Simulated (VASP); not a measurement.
BeCo, 4 atoms in the cell. Symmetry: Pm-3m, No. 221, cubic system. Conventional cell: a = 2.606 Å, b = 2.606 Å, c = 2.606 Å, α = 90.00°, β = 90.00°, γ = 90.00°. Be (site symmetry m-3m) has 8 Co at 2.26 Å as nearest neighbours. Co (site symmetry m-3m) has 8 Be at 2.26 Å as nearest neighbours. 

| Quantity | Value |
| --- | --- |
| Program | VASP 6.6.1 |
| Task | single point |
| Functional | PBE |
| Potentials or basis | VASP PAW PBE potentials, release 64 (Be, Co) |
| Cutoff | 520 eV |
| k mesh | 7 × 9 × 7 |
| Occupations | fermi-dirac, width 0.1 eV |
| Spin | collinear spin, typed start |
| Starting moments | [0.0, 0.0, 3.0, 3.0] μB |
| Dipole correction | no |
| Further INCAR settings | ALGO = Fast; EDIFF = 1e-07; NBANDS = 23 |

Potentials or basis: VASP PAW PBE potentials, release 64 (Be, Co).

Run with:

```bash
$ cat potpaw_PBE.64/Be/POTCAR potpaw_PBE.64/Co/POTCAR > POTCAR
$ mpirun -np 1 vasp_std > vasp.out
```

Hardware: 1 thread of Intel(R) Xeon(R) 6975P-C (Granite Rapids), with other jobs on the host.

Q: Estimate the wall time of this run.

A: Run time: 43 s on 1 thread of Intel(R) Xeon(R) 6975P-C (Granite Rapids), with other jobs on the host, peak memory 0.18 GiB. Counts: scf iterations 19, k points 50.
